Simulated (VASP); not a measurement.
# CaMg (P-6m2) in VASP: notebook

The runs below take CaMg through single point, with PBEsol.

All numbers are computed with VASP 6.6.1; they aren't measurements. Logs are shortened: lines on timing, memory, paths and dates and some standing lists are left out, and cuts for length are marked.

## 1. The cell of the first run

The structure is hexagonal, space group P-6m2 (No. 187). The conventional cell has a = 3.717 Å, b = 3.717 Å, c = 5.252 Å, α = 90.00°, β = 90.00°, γ = 120.00°. Ca (site symmetry -6m2) has 6 Mg at 3.39 Å and 6 Ca at 3.72 Å within 4.5 Å. Within 4.5 Å of Mg (site symmetry -6m2) lie 6 Ca at 3.39 Å and 6 Mg at 3.72 Å.

## 2. Single point, PBEsol

INCAR reads:

```
PREC = Accurate
ENCUT = 600
EDIFF = 1E-6
ISMEAR = 0
SIGMA = 0.15
LREAL = F
LASPH = T
NELM = 120
ALGO = Normal
ISIF = 2
LWAVE = F
LCHARG = T
GGA = PS
LELF = T
LVHAR = T
NBANDS = 13
GGA_COMPAT = F
```

KPOINTS reads:

```
regular mesh
0
Gamma
  15 15 8
```

POSCAR reads:

```
CaMg
1.0
    3.7173000000      0.0000000000      0.0000000000
   -1.8586500000      3.2192762335      0.0000000000
    0.0000000000      0.0000000000      5.2516000000
Ca Mg
1 1
Direct
    0.0000000000      0.0000000000      0.5000000000
    0.6666666667      0.3333333333      0.0000000000
```

Potentials or basis: VASP PAW PBE potentials, release 64 (Ca_sv, Mg).

Command:

```
$ cat potpaw_PBE.64/Ca_sv/POTCAR potpaw_PBE.64/Mg/POTCAR > POTCAR
$ mpirun -np 1 vasp_std > vasp.out
```

OUTCAR:

```text
PREC = Accurate
   ENCUT = 600
   EDIFF = 1E-6
   ISMEAR = 0
   LREAL = F
   LASPH = T
   NELM = 120
   ISIF = 2
   GGA = PS

 ion  position               nearest neighbor table
   1  0.000  0.000  0.500-   2 3.39   2 3.39   2 3.39   2 3.39   2 3.39   2 3.39
   2  0.667  0.333  0.000-   1 3.39   1 3.39   1 3.39   1 3.39   1 3.39   1 3.39

  LATTYP: Found a hexagonal cell.
 ALAT       =     3.7173000000
 C/A-ratio  =     1.4127458101

  Lattice vectors:

 A1 = (   3.7173000000,   0.0000000000,   0.0000000000)
 A2 = (  -1.8586500000,   3.2192762335,   0.0000000000)
 A3 = (   0.0000000000,   0.0000000000,   5.2516000000)

Analysis of symmetry for initial positions (statically):
=====================================================================
 Subroutine PRICEL returns:
 Original cell was already a primitive cell.

 Routine SETGRP: Setting up the symmetry group for a
 hexagonal supercell.

 Subroutine GETGRP returns: Found 12 space group operations
 (whereof 12 operations were pure point group operations)
 out of a pool of 24 trial point group operations.

The static configuration has the point symmetry D_3h.

Analysis of symmetry for dynamics (positions and initial velocities):
=====================================================================
 Subroutine PRICEL returns:
 Original cell was already a primitive cell.

 Routine SETGRP: Setting up the symmetry group for a
 hexagonal supercell.

 Subroutine GETGRP returns: Found 12 space group operations
 (whereof 12 operations were pure point group operations)
 out of a pool of 24 trial point group operations.

The dynamic configuration has the point symmetry D_3h.

 Subroutine INISYM returns: Found 12 space group operations
 (whereof 12 operations are pure point group operations),
 and found     1 'primitive' translations

----------------------------------------------------------------------------------------

                                     Primitive cell

  volume of cell :      62.8460

  direct lattice vectors                    reciprocal lattice vectors
     3.717300000  0.000000000  0.000000000     0.269012455  0.155314413  0.000000000
    -1.858650000  3.219276234  0.000000000     0.000000000  0.310628827  0.000000000
     0.000000000  0.000000000  5.251600000     0.000000000  0.000000000  0.190418158

  length of vectors
     3.717300000  3.717300000  5.251600000     0.310628827  0.310628827  0.190418158

  position of ions in fractional coordinates (direct lattice)
     0.000000000  0.000000000  0.500000000
     0.666666667  0.333333333  0.000000000

  ion indices of the primitive-cell ions
   primitive index   ion index
                 1           1
                 2           2

----------------------------------------------------------------------------------------

 KPOINTS: regular mesh

Automatic generation of k-mesh.
 Grid dimensions read from file:
 generate k-points for:   15   15    8

 Generating k-lattice:

  Cartesian coordinates                     Fractional coordinates (reciprocal lattice)
     0.017934164  0.010354294  0.000000000     0.066666667 -0.000000000  0.000000000
     0.000000000  0.020708588  0.000000000     0.000000000  0.066666667  0.000000000
     0.000000000  0.000000000  0.023802270     0.000000000  0.000000000  0.125000000

  Length of vectors
     0.020708588  0.020708588  0.023802270

  Shift w.r.t. Gamma in fractional coordinates (k-lattice)
     0.000000000  0.000000000  0.000000000

 Subroutine IBZKPT returns following result:
 ===========================================

 Found    135 irreducible k-points:

 Following reciprocal coordinates:
            Coordinates               Weight
  0.000000  0.000000  0.000000      1.000000
  0.066667  0.000000  0.000000      6.000000
  0.133333  0.000000  0.000000      6.000000
  0.200000 -0.000000  0.000000      6.000000
  0.266667  0.000000  0.000000      6.000000
  0.333333  0.000000  0.000000      6.000000
[... 16 lines left out ...]
  0.333333  0.200000  0.000000     12.000000
  0.400000  0.200000  0.000000      6.000000
 [... further k-points ...]
   k-points           NKPTS =    135   k-points in BZ     NKDIM =    135   number of bands    NBANDS=     13
   number of dos      NEDOS =    301   number of ions     NIONS =      2
   total plane-waves  NPLWV =  37800
   dimension x,y,z NGX =    30 NGY =   30 NGZ =   42
   dimension x,y,z NGXF=    60 NGYF=   60 NGZF=   84
   ions per type =               1   1
   NGX,Y,Z   is equivalent  to a cutoff of  13.42, 13.42, 13.30 a.u.
   NGXF,Y,Z  is equivalent  to a cutoff of  26.83, 26.83, 26.59 a.u.
 SYSTEM =  unknown system
   PREC   = accura    normal or accurate (medium, high low for compatibility)
   ISTART =      0    job   : 0-new  1-cont  2-samecut
   ICHARG =      2    charge: 1-file 2-atom 10-const
   ISPIN  =      1    spin polarized calculation?
   LNONCOLLINEAR =      F non collinear calculations
   LSORBIT =      F    spin-orbit coupling
   LASPH  =      T    aspherical Exc in radial PAW
   ENCUT  =  600.0 eV  44.10 Ry    6.64 a.u.   7.42  7.42 10.49*2*pi/ulx,y,z
   NELM   =    120;   NELMIN=  2; NELMDL= -5     # of ELM steps
   EDIFF  = 0.1E-05   stopping-criterion for ELM
   LREAL  =      F    real-space projection
   EDIFFG = 0.1E-04   stopping-criterion for IOM
   NSW    =      0    number of steps for IOM
   IBRION =     -1    ionic relax: 0-MD 1-quasi-New 2-CG
   NFREE  =      0    steps in history (QN), initial steepest desc. (CG)
   ISIF   =      2    stress and relaxation
   ISYM   =      2    0-nonsym 1-usesym 2-fastsym
   POTIM  = 0.5000    time-step for ionic-motion
   TEBEG  =    0.0;   TEEND  =   0.0 temperature during run
   PSTRESS=    0.0 pullay stress
   NELECT =      12.0000    total number of electrons
   NUPDOWN=      -1.0000    fix difference up-down
   EMIN   =  10.00;   EMAX   =-10.00  energy-range for DOS
   EFERMI =   0.00;   METHOD = LEGACY
   ISMEAR =     0;   SIGMA  =   0.15  broadening in eV -4-tet -1-fermi 0-gaus
   EFERMI_NEDOS =   21; number of points for ismear=-14 and -15
   IALGO  =     38    algorithm
   IMIX   =      4    mixing-type and parameters
     AMIX     =   0.40;   BMIX     =  1.00
     AMIX_MAG =   1.60;   BMIX_MAG =  1.00
  volume/ion in A,a.u.               =      31.42       212.05
  Fermi-wavevector in a.u.,A,eV,Ry     =   0.942706  1.781455 12.091414  0.888694
  Thomas-Fermi vector in A             =   2.070341
   LORBIT       =      0    0 simple, 1 ext, 2 COOP (PROOUT), +10 PAW based schemes
   GGA     = PS    functional components
   LHFCALC =     F    Hartree Fock is set to
   AEXX    =    0.0000 exact exchange contribution
   IVDW    =     0    specifies the selected vdW correction
   LEPSILON=     F    determine dielectric tensor
   LRPA    =     F    only Hartree local field effects (RPA)
 non-spin polarized calculation
 Gauss-broadening in eV      SIGMA  =   0.15
  energy-cutoff  :      600.00
  volume of cell :       62.85
 maximum number of plane-waves:      2116
 NGX is ok and might be reduce to    30
   NGX = 15   NGY = 15   NGZ = 21

 number of electron      11.9999998 magnetization

 Free energy of the ion-electron system (eV)
  ---------------------------------------------------
  ext. energy  EPLUGINS =         0.00000000
  ---------------------------------------------------
  free energy    TOTEN  =        -3.73769622 eV

  energy without entropy =       -3.71998531  energy(sigma->0) =       -3.72884077

 E-fermi :   2.2256     XC(G=0):  -8.2023

 val. band max:        2.2114759507   @ k =   0.3333   0.0667   0.0000
 cond. band min:       2.2329449123   @ k =   0.1333   0.0667   0.0000
 fundamental gap:      0.0214689616
 Fermi energy:         2.2256089181

 k-point     1 :       0.0000    0.0000    0.0000
  band No.  band energies     occupation
      1     -39.1938      2.00000
      2     -20.3060      2.00000
      3     -20.1909      2.00000
      4     -20.1909      2.00000
      5      -3.0549      2.00000
      6       1.7824      1.99997
      7       2.3392      0.28413
      8       4.8270      0.00000
      9       4.8270      0.00000
     10       6.0582      0.00000
     11       6.0582      0.00000
     12       7.5528      0.00000
     13      10.7580      0.00000

 k-point     2 :       0.0667    0.0000    0.0000
  band No.  band energies     occupation
      1     -39.1930      2.00000
      2     -20.3047      2.00000
      3     -20.1991      2.00000
      4     -20.1928      2.00000
      5      -2.9853      2.00000
      6       1.8509      1.99959
      7       2.3498      0.24169
      8       4.7058      0.00000
      9       4.8838      0.00000
     10       6.0305      0.00000
     11       6.0710      0.00000
     12       7.5200      0.00000
     13       9.9582      0.00000

 k-point     3 :       0.1333    0.0000    0.0000
  band No.  band energies     occupation
      1     -39.1907      2.00000
      2     -20.3013      2.00000
      3     -20.2224      2.00000
      4     -20.1982      2.00000
      5      -2.7785      2.00000
      6       2.0483      1.90542
      7       2.3814      0.14177
      8       4.3791      0.00000
      9       5.0506      0.00000
     10       5.9536      0.00000
     11       6.1041      0.00000
     12       7.3634      0.00000
     13       8.8938      0.00000
[... 305 lines left out ...]
 k-point    23 :       0.3333    0.2000    0.0000
  band No.  band energies     occupation
      1     -39.1742      2.00000
      2     -20.3519      2.00000
      3     -20.2764      2.00000
      4     -20.2714      2.00000
      5       0.0524      2.00000
      6       1.6637      2.00000
      7       2.8237      0.00000
      8       2.9275      0.00000
      9       4.4801      0.00000
     10       5.3595      0.00000
     11       6.0103      0.00000
     12       7.1878      0.00000
     13       7.2529      0.00000

 k-point    24 :       0.4000    0.2000    0.0000
  band No.  band energies     occupation
      1     -39.1735      2.00000
      2     -20.3556      2.00000
      3     -20.2757      2.00000
      4     -20.2754      2.00000
      5       0.6540      2.00000
      6       1.0555      2.00000
      7       2.7619      0.00000
      8       2.9867      0.00000
      9       4.3739      0.00000
     10       5.6000      0.00000
     11       5.8886      0.00000
     12       7.1167      0.00000
     13       7.2693      0.00000

 [... further k-points ...]

------------------------ aborting loop because EDIFF is reached ----------------------------------------

  FORCE on cell =-STRESS in cart. coord.  units (eV):
  Direction    XX          YY          ZZ          XY          YZ          ZX
  --------------------------------------------------------------------------------------
  -------------------------------------------------------------------------------------
  Total        0.0301432      0.0301432      0.6938628      0.0000000     -0.0000000      0.0000000
  in kB        0.7684616      0.7684616     17.6891397      0.0000000     -0.0000000      0.0000000
  external PRESSURE =       6.4086876 kB  Pullay stress =       0.0000000 kB

 VOLUME and BASIS-vectors are now :
 -----------------------------------------------------------------------------
  energy-cutoff  :      600.00
  volume of cell :       62.85
      direct lattice vectors                 reciprocal lattice vectors
     3.717300000  0.000000000  0.000000000     0.269012455  0.155314413  0.000000000
    -1.858650000  3.219276234  0.000000000     0.000000000  0.310628827  0.000000000
     0.000000000  0.000000000  5.251600000     0.000000000  0.000000000  0.190418158

 POSITION                                       TOTAL-FORCE (eV/Angst)
 -----------------------------------------------------------------------------------
      0.00000      0.00000      2.62580        -0.000000      0.000000      0.000000
      1.85865      1.07309      0.00000         0.000000     -0.000000      0.000000
 -----------------------------------------------------------------------------------
    total drift:                                0.000000     -0.000000     -0.000000

  FREE ENERGIE OF THE ION-ELECTRON SYSTEM (eV)
  ---------------------------------------------------
  free  energy   TOTEN  =        -3.7376962238 eV

  energy  without entropy=       -3.7199853115  energy(sigma->0) =       -3.72884077
```

Run time: 2.7 min. Hardware: 1 thread of Intel Xeon 8259CL, shared host; peak memory 0.3 GiB.

Results:

```
Free energy            : -3.7377 eV
Pressure               : 0.6 GPa
Band gap on the k mesh : zero (bands 6 and 7 overlap by 0.96 eV)
```

Levels at points of the mesh, in eV from the Fermi level:
```tsv
k point	band 4	band 5	band 6	band 7	band 8	band 9
(0.00, 0.00, 0.00)	-22.42	-5.28	-0.44	0.11	2.60	2.60
(0.00, 0.00, 0.50)	-22.42	-4.18	-3.34	2.00	2.66	2.66
```

Caveat: the PAW data sets were made with another functional, which shifts forces and pressure a little.

## 3. Single point, PBEsol

INCAR reads:

```
SYSTEM = CaMg
  PREC = Accurate
  ENCUT = 600
  EDIFF = 1E-6
  ISMEAR = 0
  SIGMA = 0.15
  LREAL = .False.
  LASPH = .True.
  NELM = 120
  ALGO = Normal
  ISIF = 2
  LWAVE = .False.
  LCHARG = .True.
  GGA = PS
  LELF = .True.
  LVHAR = .True.
  NBANDS = 13
  GGA_COMPAT = .False.
```

KPOINTS reads:

```
Automatic mesh
0
Gamma
  15 15 8
  0 0 0
```

POSCAR reads:

```
CaMg
1.0
    3.7355000000      0.0000000000      0.0000000000
   -1.8677500000      3.2350378958      0.0000000000
    0.0000000000      0.0000000000      5.1964000000
Ca Mg
1 1
Direct
    0.0000000000      0.0000000000      0.5000000000
    0.6666666667      0.3333333333      0.0000000000
```

Potentials or basis: VASP PAW PBE potentials, release 64 (Ca_sv, Mg).

Command:

```
$ cat potpaw_PBE.64/Ca_sv/POTCAR potpaw_PBE.64/Mg/POTCAR > POTCAR
$ mpirun -np 1 vasp_std > vasp.out
```

Wall time 2.7 min (1 thread of Intel Xeon 8259CL, shared host); peak memory 0.3 GiB.

The run converged. Its results:

```
Free energy            : -3.7299 eV
Pressure               : 0.7 GPa
Band gap on the k mesh : zero (bands 6 and 7 overlap by 1.04 eV)
```

Stress tensor (GPa, compression positive):
```
0.05 0.00 0.00
0.00 0.05 0.00
0.00 0.00 2.11
```

Levels at points of the mesh, in eV from the Fermi level:
```csv
k point,band 2,band 3,band 4,band 5,band 6,band 7,band 8,band 9,band 10,band 11
"(0.00, 0.00, 0.00)",-22.53,-22.41,-22.41,-5.28,-0.37,0.22,2.59,2.59,3.81,3.81
"(0.00, 0.00, 0.50)",-22.53,-22.41,-22.41,-4.15,-3.31,2.08,2.66,2.66,3.56,3.56
```

Caveat: the PAW data sets were made with another functional, which shifts forces and pressure a little.

## 4. Single point, PBEsol

This run uses another cell than the first one, of 31.68 Å³/atom.

INCAR reads:

```
SYSTEM = CaMg
ALGO = Normal ; EDIFF = 1E-6
ENCUT = 600 ; GGA = PS
GGA_COMPAT = .FALSE. ; ISIF = 2
ISMEAR = 0 ; LASPH = .TRUE.
LCHARG = .FALSE. ; LREAL = .FALSE.
LWAVE = .FALSE. ; NBANDS = 13
NELM = 120 ; PREC = Accurate
SIGMA = 0.15
```

KPOINTS reads:

```
k-points
0
G
  15 15 8
  0 0 0
```

POSCAR reads:

```
CaMg
1.0
    3.6080000000      0.0000000000      0.0000000000
   -1.8040000000      3.1246196569      0.0000000000
    0.0000000000      0.0000000000      5.6202000000
Ca Mg
1 1
Direct
    0.0000000000      0.0000000000      0.5000000000
    0.6666666667      0.3333333333      0.0000000000
```

Command:

```
$ cat potpaw_PBE.64/Ca_sv/POTCAR potpaw_PBE.64/Mg/POTCAR > POTCAR
$ mpirun -np 1 vasp_std > vasp.out
```

It took 2.6 min on 1 thread of Intel Xeon 8259CL, shared host; peak memory 0.31 GiB.

Results (log left out):

```
Free energy            : -3.7536 eV
Pressure               : 0.0 GPa
Band gap on the k mesh : zero (bands 6 and 7 overlap by 0.77 eV)
```

Stress tensor (GPa, compression positive):
```
 0.32  0.00  0.00
 0.00  0.32  0.00
 0.00  0.00 -0.63
```

Levels at points of the mesh, in eV from the Fermi level:
| k point | band 2 | band 3 | band 4 | band 5 | band 6 | band 7 | band 8 | band 9 | band 10 | band 11 |
| --- | --- | --- | --- | --- | --- | --- | --- | --- | --- | --- |
| (0.00, 0.00, 0.00) | -22.52 | -22.41 | -22.41 | -5.25 | -0.88 | -0.42 | 2.68 | 2.68 | 4.02 | 4.02 |
| (0.00, 0.00, 0.50) | -22.52 | -22.41 | -22.41 | -4.34 | -3.47 | 1.51 | 2.71 | 2.71 | 3.91 | 3.91 |

Caveat: the PAW data sets were made with another functional, which shifts forces and pressure a little.

## 5. Single point, PBEsol

This run uses another cell than the first one, of 31.55 Å³/atom.

INCAR reads:

```
PREC = Accurate
ENCUT = 600
EDIFF = 1E-6
ISMEAR = 0
SIGMA = 0.15
LREAL = F
LASPH = T
NELM = 120
ALGO = Normal
ISIF = 2
LWAVE = F
LCHARG = F
GGA = PS
NBANDS = 13
GGA_COMPAT = F
```

KPOINTS reads:

```
Automatic mesh
0
Gamma
  15 15 8
```

POSCAR reads:

```
CaMg
1.0
    3.5715000000      0.0000000000      0.0000000000
   -1.7857500000      3.0930097296      0.0000000000
    0.0000000000      0.0000000000      5.7123000000
Ca Mg
1 1
Direct
    0.0000000000      0.0000000000      0.5000000000
    0.6666666667      0.3333333333      0.0000000000
```

Command:

```
$ cat potpaw_PBE.64/Ca_sv/POTCAR potpaw_PBE.64/Mg/POTCAR > POTCAR
$ mpirun -np 1 vasp_std > vasp.out
```

Run time: 2.9 min. Hardware: 1 thread of Intel Xeon 8259CL, shared host; peak memory 0.31 GiB.

Results (log left out):

```yaml
Free_energy: -3.7433 eV
Pressure: 0.0 GPa
Band_gap_on_the_k_mesh: zero (bands 6 and 7 overlap by 0.89 eV)
```

Stress tensor (GPa, compression positive):
```
 0.67  0.00  0.00
 0.00  0.67  0.00
 0.00  0.00 -1.34
```

Levels at points of the mesh, in eV from the Fermi level:
```csv
k point,band 4,band 5,band 6,band 7,band 8,band 9
"(0.00, 0.00, 0.00)",-22.40,-5.27,-1.01,-0.55,2.70,2.70
"(0.00, 0.00, 0.50)",-22.40,-4.40,-3.51,1.38,2.72,2.72
```

Caveat: the PAW data sets were made with another functional, which shifts forces and pressure a little.

[end of part 1 of 2]
